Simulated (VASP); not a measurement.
# Ba8Zr8O23 (a cell with a defect) (V_O1) in VASP: single point with PBEsol

Aim: the single point of Ba8Zr8O23 (a cell with a defect) (V_O1) with PBEsol.

All numbers are computed with VASP 6.6.1; they aren't measurements. Logs are shortened: lines on timing, memory, paths and dates and some standing lists are left out, and cuts for length are marked.

### 1 The cell of the first run

The cell holds a defect, 39 atoms: a = 8.340 Å, b = 8.340 Å, c = 8.380 Å, α = 90.00°, β = 90.00°, γ = 90.00°.

### 2 Single point, PBEsol, collinear spin

INCAR

```
SYSTEM = Ba8Zr8O23
PREC = Accurate
ENCUT = 520
EDIFF = 1E-6
ISMEAR = 0
SIGMA = 0.01
LREAL = Auto
LASPH = .True.
NELM = 150
ALGO = Normal
ISIF = 2
LWAVE = .False.
LCHARG = .True.
ISPIN = 2
MAGMOM = 0 0.01 0 0.02 0 0.01 0 0.02 0 0 0.07 0 0 0 0 0.07 0 0 0 0 0 0 0 0 0 0 0 0 0 0 0 0 0 0 0 0 0 0 0
LORBIT = 11
NUPDOWN = 1.0
LMAXMIX = 4
GGA = PS
LELF = .True.
LVHAR = .True.
NELECT = 313.0
NBANDS = 186
```

KPOINTS

```
regular mesh
0
Gamma
  1 1 1
  0 0 0
```

POSCAR

```
Ba8Zr8O23
1.0
    5.8971741000      5.8971741000      0.0000000000
   -5.8971741000      5.8971741000      0.0000000000
    0.0000000000      0.0000000000      8.3802476800
Ba Zr O
8 8 23
Direct
    0.2500000000      0.2500000000      0.2500000000
    0.2500000000      0.7500000000      0.7500000000
    0.7500000000      0.2500000000      0.7500000000
    0.7500000000      0.7500000000      0.2500000000
    0.2500000000      0.2500000000      0.7500000000
    0.2500000000      0.7500000000      0.2500000000
    0.7500000000      0.2500000000      0.2500000000
    0.7500000000      0.7500000000      0.7500000000
    0.0000000000      0.0000000000      0.0000000000
    0.0000000000      0.5000000000      0.5000000000
    0.5000000000      0.0000000000      0.5000000000
    0.5000000000      0.5000000000      0.0000000000
    0.0000000000      0.0000000000      0.5000000000
    0.0000000000      0.5000000000      0.0000000000
    0.5000000000      0.0000000000      0.0000000000
    0.5000000000      0.5000000000      0.5000000000
    0.0000000000      0.0000000000      0.7500000000
    0.0000000000      0.5000000000      0.2500000000
    0.5000000000      0.0000000000      0.2500000000
    0.5000000000      0.5000000000      0.7500000000
    0.0000000000      0.0000000000      0.2500000000
    0.0000000000      0.5000000000      0.7500000000
    0.5000000000      0.0000000000      0.7500000000
    0.5000000000      0.5000000000      0.2500000000
    0.4760568900      0.2500000000      0.5000000000
    0.4760568900      0.7500000000      0.0000000000
    0.9760568900      0.2500000000      0.0000000000
    0.9760568900      0.7500000000      0.5000000000
    0.0239431100      0.2500000000      0.5000000000
    0.0239431100      0.7500000000      0.0000000000
    0.5239431100      0.2500000000      0.0000000000
    0.2500000000      0.4760568900      0.0000000000
    0.2500000000      0.9760568900      0.5000000000
    0.7500000000      0.4760568900      0.5000000000
    0.7500000000      0.9760568900      0.0000000000
    0.2500000000      0.0239431100      0.0000000000
    0.2500000000      0.5239431100      0.5000000000
    0.7500000000      0.0239431100      0.5000000000
    0.7500000000      0.5239431100      0.0000000000
```

Potentials or basis: VASP PAW PBE potentials, release 64 (Ba_sv, Zr_sv, O).

Run with:

```
$ cat potpaw_PBE.64/Ba_sv/POTCAR potpaw_PBE.64/Zr_sv/POTCAR potpaw_PBE.64/O/POTCAR > POTCAR
$ mpirun -np 1 vasp_gam > vasp.out
```

OUTCAR:

```text
SYSTEM = Ba8Zr8O23
   PREC = Accurate
   ENCUT = 520
   EDIFF = 1E-6
   ISMEAR = 0
   LREAL = Auto
   LASPH = .True.
   NELM = 150
   ISIF = 2
   ISPIN = 2
   LORBIT = 11
   NUPDOWN = 1.0
   GGA = PS
   NELECT = 313.0

 ion  position               nearest neighbor table
   1  0.250  0.250  0.250-  25 2.82  29 2.82  32 2.82  36 2.82  18 2.95  19 2.95  21 2.95  24 2.95
                            27 3.10  33 3.10  31 3.10  37 3.10  13 3.62  14 3.62  15 3.62  16 3.62
   2  0.250  0.750  0.750-  26 2.82  30 2.82  33 2.82  37 2.82  17 2.95  20 2.95  22 2.95  23 2.95
                            28 3.10  36 3.10  32 3.10  12 3.62  13 3.62  14 3.62  15 3.62  16 3.62
   3  0.750  0.250  0.750-  27 2.82  31 2.82  34 2.82  38 2.82  17 2.95  20 2.95  22 2.95  23 2.95
                            29 3.10  35 3.10  25 3.10  39 3.10  13 3.62  14 3.62  15 3.62  16 3.62
   4  0.750  0.750  0.250-  28 2.82  35 2.82  39 2.82  24 2.95  18 2.95  19 2.95  21 2.95  34 3.10
                            26 3.10  38 3.10  30 3.10  12 3.62  13 3.62  14 3.62  15 3.62  16 3.62
   5  0.250  0.250  0.750-  25 2.82  29 2.82  32 2.82  36 2.82  17 2.95  20 2.95  22 2.95  23 2.95
                            27 3.10  33 3.10  31 3.10  37 3.10  13 3.62  14 3.62  15 3.62  16 3.62
   6  0.250  0.750  0.250-  26 2.82  30 2.82  33 2.82  37 2.82  18 2.95  19 2.95  21 2.95  24 2.95
                            28 3.10  36 3.10  32 3.10  12 3.62  13 3.62  14 3.62  15 3.62  16 3.62
   7  0.750  0.250  0.250-  27 2.82  31 2.82  34 2.82  38 2.82  18 2.95  19 2.95  21 2.95  24 2.95
                            29 3.10  35 3.10  25 3.10  39 3.10  13 3.62  14 3.62  15 3.62  16 3.62
   8  0.750  0.750  0.750-  28 2.82  35 2.82  39 2.82  23 2.95  17 2.95  20 2.95  22 2.95  34 3.10
                            26 3.10  38 3.10  30 3.10  12 3.62  13 3.62  14 3.62  15 3.62  16 3.62
   9  0.000  0.000  0.000-  27 2.09  30 2.09  35 2.09  36 2.09  17 2.10  21 2.10   7 3.62   8 3.62
                             1 3.62   2 3.62   3 3.62   4 3.62   5 3.62   6 3.62
  10  0.000  0.500  0.500-  28 2.09  29 2.09  34 2.09  37 2.09  18 2.10  22 2.10   7 3.62   8 3.62
                             1 3.62   2 3.62   3 3.62   4 3.62   5 3.62   6 3.62
  11  0.500  0.000  0.500-  25 2.09  33 2.09  38 2.09  23 2.10  19 2.10   6 3.62   7 3.62   8 3.62
                             1 3.62   2 3.62   3 3.62   4 3.62   5 3.62
  12  0.500  0.500  0.000-  26 2.09  31 2.09  32 2.09  39 2.09  20 2.10  24 2.10   7 3.62   8 3.62
                             1 3.62   2 3.62   3 3.62   4 3.62   5 3.62   6 3.62
  13  0.000  0.000  0.500-  28 2.09  29 2.09  33 2.09  38 2.09  17 2.10  21 2.10   7 3.62   8 3.62
                             1 3.62   2 3.62   3 3.62   4 3.62   5 3.62   6 3.62
  14  0.000  0.500  0.000-  27 2.09  30 2.09  32 2.09  39 2.09  18 2.10  22 2.10   7 3.62   8 3.62
                             1 3.62   2 3.62   3 3.62   4 3.62   5 3.62   6 3.62
  15  0.500  0.000  0.000-  26 2.09  31 2.09  35 2.09  36 2.09  19 2.10  23 2.10   7 3.62   8 3.62
                             1 3.62   2 3.62   3 3.62   4 3.62   5 3.62   6 3.62
  16  0.500  0.500  0.500-  25 2.09  34 2.09  37 2.09  24 2.10  20 2.10   6 3.62   7 3.62   8 3.62
                             1 3.62   2 3.62   3 3.62   4 3.62   5 3.62
  17  0.000  0.000  0.750-   9 2.10  13 2.10   5 2.95   8 2.95   2 2.95   3 2.95
  18  0.000  0.500  0.250-  10 2.10  14 2.10   6 2.95   7 2.95   1 2.95   4 2.95
  19  0.500  0.000  0.250-  11 2.10  15 2.10   6 2.95   7 2.95   1 2.95   4 2.95
  20  0.500  0.500  0.750-  12 2.10  16 2.10   5 2.95   8 2.95   2 2.95   3 2.95
  21  0.000  0.000  0.250-   9 2.10  13 2.10   6 2.95   7 2.95   1 2.95   4 2.95
[... 450 lines left out ...]
 Fermi energy:         3.8461760169

 spin component 2

 k-point     1 :       0.0000    0.0000    0.0000
  band No.  band energies     occupation
      1     -43.9561      1.00000
      2     -43.9538      1.00000
      3     -43.4254      1.00000
      4     -43.4242      1.00000
      5     -43.4219      1.00000
      6     -43.4207      1.00000
[... 160 lines left out ...]
    167       8.6382      0.00000
    168       8.9520      0.00000
 [bands above 168 left out]

------------------------ aborting loop because EDIFF is reached ----------------------------------------

  FORCE on cell =-STRESS in cart. coord.  units (eV):
  Direction    XX          YY          ZZ          XY          YZ          ZX
  --------------------------------------------------------------------------------------
  -------------------------------------------------------------------------------------
  Total       -1.1130080     -1.1130080      1.3488044      2.2507185      0.0000000      0.0000000
  in kB       -3.0593849     -3.0593849      3.7075311      6.1866709      0.0000000      0.0000000
  external PRESSURE =      -0.8037462 kB  Pullay stress =       0.0000000 kB

 VOLUME and BASIS-vectors are now :
 -----------------------------------------------------------------------------
  energy-cutoff  :      520.00
  volume of cell :      582.87
      direct lattice vectors                 reciprocal lattice vectors
     5.897174100  5.897174100  0.000000000     0.084786373  0.084786373  0.000000000
    -5.897174100  5.897174100  0.000000000    -0.084786373  0.084786373  0.000000000
     0.000000000  0.000000000  8.380247680     0.000000000  0.000000000  0.119328215

 POSITION                                       TOTAL-FORCE (eV/Angst)
 -----------------------------------------------------------------------------------
      0.00000      2.94859      2.09506        -0.147415     -0.147415     -0.225850
     -2.94859      5.89717      6.28519        -0.350614     -0.350614      0.533481
      2.94859      5.89717      6.28519         0.149913      0.149913      0.206633
      0.00000      8.84576      2.09506         0.402023      0.402023     -0.560251
      0.00000      2.94859      6.28519        -0.147415     -0.147415      0.225850
     -2.94859      5.89717      2.09506        -0.350614     -0.350614     -0.533481
[... 31 lines left out ...]
      4.28168      4.56408      4.19012        -0.193427     -0.896337      0.000000
      1.33310      7.51266      0.00000        -0.248632      0.001668      0.000000
 -----------------------------------------------------------------------------------
    total drift:                                0.002271      0.002271     -0.000000

  FREE ENERGIE OF THE ION-ELECTRON SYSTEM (eV)
  ---------------------------------------------------
  free  energy   TOTEN  =      -338.9182324787 eV

  energy  without entropy=     -338.9182324787  energy(sigma->0) =     -338.91823248

 total charge

# of ion       s       p       d       tot
------------------------------------------
    1        1.997   5.621   0.275   7.894
    2        2.000   5.614   0.291   7.905
    3        1.998   5.621   0.275   7.893
    4        2.000   5.609   0.287   7.896
    5        1.997   5.621   0.275   7.894
    6        2.000   5.614   0.291   7.905
[... 31 lines left out ...]
   38        1.551   3.478   0.000   5.029
   39        1.550   3.484   0.000   5.034
--------------------------------------------------
tot         69.154 173.723  13.167 256.044

 magnetization (x)

# of ion       s       p       d       tot
------------------------------------------
    1        0.001   0.000   0.000   0.001
    2        0.001   0.002   0.013   0.016
    3        0.001  -0.000  -0.000   0.000
    4        0.003   0.005   0.021   0.029
    5        0.001   0.000   0.000   0.001
    6        0.001   0.002   0.013   0.016
[... 31 lines left out ...]
   38        0.000  -0.000   0.000  -0.000
   39        0.000   0.002   0.000   0.002
--------------------------------------------------
tot          0.061   0.017   0.263   0.341
```

OSZICAR:

```text
N       E                     dE             d eps       ncg     rms          rms(c)
DAV:   1     0.452174333154E+04    0.45217E+04   -0.18267E+05   744   0.174E+03
DAV:   2     0.186153400752E+03   -0.43356E+04   -0.41601E+04  1132   0.468E+02
DAV:   3    -0.364111522769E+03   -0.55026E+03   -0.54558E+03   888   0.178E+02
DAV:   4    -0.394204260972E+03   -0.30093E+02   -0.30032E+02  1056   0.356E+01
DAV:   5    -0.395783843463E+03   -0.15796E+01   -0.15784E+01  1136   0.737E+00    0.837E+01
DAV:   6    -0.339733149512E+03    0.56051E+02   -0.32379E+02   936   0.423E+01    0.397E+01
DAV:   7    -0.339225718645E+03    0.50743E+00   -0.27367E+01   944   0.114E+01    0.193E+01
DAV:   8    -0.338903849838E+03    0.32187E+00   -0.22503E+00   928   0.415E+00    0.250E+00
DAV:   9    -0.338912939983E+03   -0.90901E-02   -0.34158E-01   976   0.128E+00    0.159E+00
DAV:  10    -0.338915876291E+03   -0.29363E-02   -0.41281E-02   960   0.574E-01    0.706E-01
DAV:  11    -0.338918152643E+03   -0.22764E-02   -0.10417E-02   960   0.317E-01    0.188E-01
DAV:  12    -0.338918166936E+03   -0.14294E-04   -0.10512E-03   976   0.884E-02    0.845E-02
DAV:  13    -0.338918198653E+03   -0.31717E-04   -0.20722E-04  1000   0.399E-02    0.406E-02
DAV:  14    -0.338918224711E+03   -0.26058E-04   -0.51601E-05  1016   0.200E-02    0.120E-02
DAV:  15    -0.338918231836E+03   -0.71246E-05   -0.10959E-05   896   0.919E-03    0.513E-03
DAV:  16    -0.338918232479E+03   -0.64280E-06   -0.11833E-06   584   0.326E-03
   1 F= -.33891823E+03 E0= -.33891823E+03  d E =-.451646E-21  mag=     1.0000
```

It took 4.9 min on 1 thread of Intel Xeon 6975P-C (Granite Rapids), shared host; peak memory 0.77 GiB.

What came out:

```yaml
Free_energy: -338.9182 eV
Largest_force: 2.361 eV/Å
Net_moment: 1.00 μB per cell
Site_moments: Ba +0.00, +0.02, +0.03; Zr -0.00, +0.13; O +0.00, -0.00 μB
Valence_electrons_inside_the_program's_atomic_spheres: Ba 7.89, 7.91, 7.90; Zr 9.65; O 5.03, 5.00
```

Forces in eV/Å, atoms in the order of the input:
```
Ba  -0.147 -0.147 -0.226
Ba  -0.351 -0.351  0.533
Ba   0.150  0.150  0.207
Ba   0.402  0.402 -0.560
Ba  -0.147 -0.147  0.226
Ba  -0.351 -0.351 -0.533
Ba   0.150  0.150 -0.207
Ba   0.402  0.402  0.560
Zr  -0.068  0.132  0.000
Zr   0.082 -0.001  0.000
Zr  -1.895  1.408  0.000
Zr  -0.026 -0.081  0.000
Zr  -0.001  0.082  0.000
Zr   0.132 -0.068  0.000
Zr  -0.081 -0.026  0.000
Zr   1.408 -1.895  0.000
O    0.007 -0.041 -0.165
O   -0.041  0.007  0.165
O    0.392 -0.297  0.842
O   -0.297  0.392 -0.842
O    0.007 -0.041  0.165
O   -0.041  0.007 -0.165
O    0.392 -0.297 -0.842
O   -0.297  0.392  0.842
O    0.143  0.143  0.000
O   -0.032 -0.032  0.000
O   -0.103 -0.103  0.000
O   -0.093 -0.093  0.000
O    0.035  0.035  0.000
O    0.061  0.061  0.000
O    0.041  0.041  0.000
O    0.184  0.057  0.000
O    0.957  0.306  0.000
O   -0.896 -0.193  0.000
O    0.002 -0.249  0.000
O    0.057  0.184  0.000
O    0.306  0.957  0.000
O   -0.193 -0.896  0.000
O   -0.249  0.002  0.000
```

Caveat: the k points lie up to 0.75 Å⁻¹ apart; the cell carries a net charge on a neutralising background, which shifts energy and pressure; the cell is charged against a uniform background, so pressure and absolute levels hang on convention; the PAW data sets were made with another functional, which shifts forces and pressure a little; the total moment is fixed, so each spin has its own Fermi level.
